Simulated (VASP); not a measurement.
## Y7S8 (a cell with a defect): single point with PBE

Y7S8 (a cell with a defect):

```xyz
15
Lattice="0.0000 5.4844 5.4844 5.4844 0.0000 5.4844 5.4844 5.4844 0.0000" Properties=species:S:1:pos:R:3 pbc="T T T"
Y     2.8513    0.6284    0.6236
Y     5.4259    5.4111    2.7996
Y     5.4259    2.8044    5.4063
Y     8.2143    5.6446    5.6398
Y     5.5385    8.3099    5.3711
Y     5.5385    5.3759    8.3051
Y     8.2102    8.1050    8.1002
S     0.0945    0.0731    0.0683
S     2.7182    3.0125   -0.1804
S     2.7182   -0.1756    3.0077
S     5.3936    2.6577    2.6529
S     0.0527    2.6690    2.6642
S     2.7443    5.3983    2.8777
S     2.7443    2.8826    5.3935
S     5.4317    5.5667    5.5619
```

```
Program             : VASP 6.6.1
Task                : single point
Functional          : PBE
Potentials or basis : VASP PAW PBE potentials, release 64 (Y_sv, S)
Cutoff              : 520 eV
k mesh              : 2 × 2 × 2
Occupations         : fermi-dirac, width 0.1 eV
Spin                : no spin polarisation
```

The pressure is 3.0 GPa, the largest force is 2.084 eV/Å and the band gap on the k mesh is none (metal or under the smearing width).

Forces on the atoms (eV/Å):
```
Y   -0.495 -1.431 -1.431
Y    0.066  0.049  0.092
Y    0.066  0.092  0.049
Y    0.024  0.047  0.047
Y   -0.093 -0.038  0.146
Y   -0.093  0.146 -0.038
Y    0.021  0.193  0.193
S   -0.031  0.053  0.053
S    0.136 -0.047  0.395
S    0.136  0.395 -0.047
S    0.161  0.174  0.174
S   -0.119  0.108  0.108
S   -0.005  0.151  0.123
S   -0.005  0.123  0.151
S    0.229 -0.014 -0.014
```

Stress tensor (GPa, compression positive):
```
 0.47 -0.08 -0.08
-0.08  4.25 -1.44
-0.08 -1.44  4.25
```

Levels at points of the mesh, in eV from the Fermi level:
| k point | band 59 | band 60 | band 61 | band 62 | band 63 | band 64 | band 65 | band 66 |
| --- | --- | --- | --- | --- | --- | --- | --- | --- |
| (0.00, 0.00, 0.00) | -2.94 | -2.85 | -1.59 | -1.47 | -1.33 | 0.26 | 0.62 | 0.86 |
| (0.50, 0.00, 0.00) | -3.22 | -3.14 | -0.27 | -0.13 | 0.05 | 0.06 | 0.15 | 0.21 |
| (0.00, 0.50, 0.00) | -3.21 | -2.99 | -0.50 | -0.27 | -0.06 | 0.03 | 0.32 | 0.37 |
| (0.50, 0.50, 0.50) | -3.22 | -3.13 | -0.28 | -0.12 | -0.10 | 0.09 | 0.18 | 0.22 |
| (0.50, 0.50, 0.00) | -3.34 | -3.09 | -1.08 | -0.57 | 0.75 | 0.78 | 0.97 | 1.09 |
| (0.00, 0.50, 0.50) | -3.49 | -3.27 | -1.19 | 0.26 | 0.75 | 0.76 | 0.96 | 1.18 |

Wall time 4.8 min on 1 thread of Intel(R) Xeon(R) 6975P-C (Granite Rapids), with other jobs on the host, peak memory 0.53 GiB.

Caveat: the k mesh is coarse (spacing up to 0.50 Å⁻¹), so the values aren't converged.
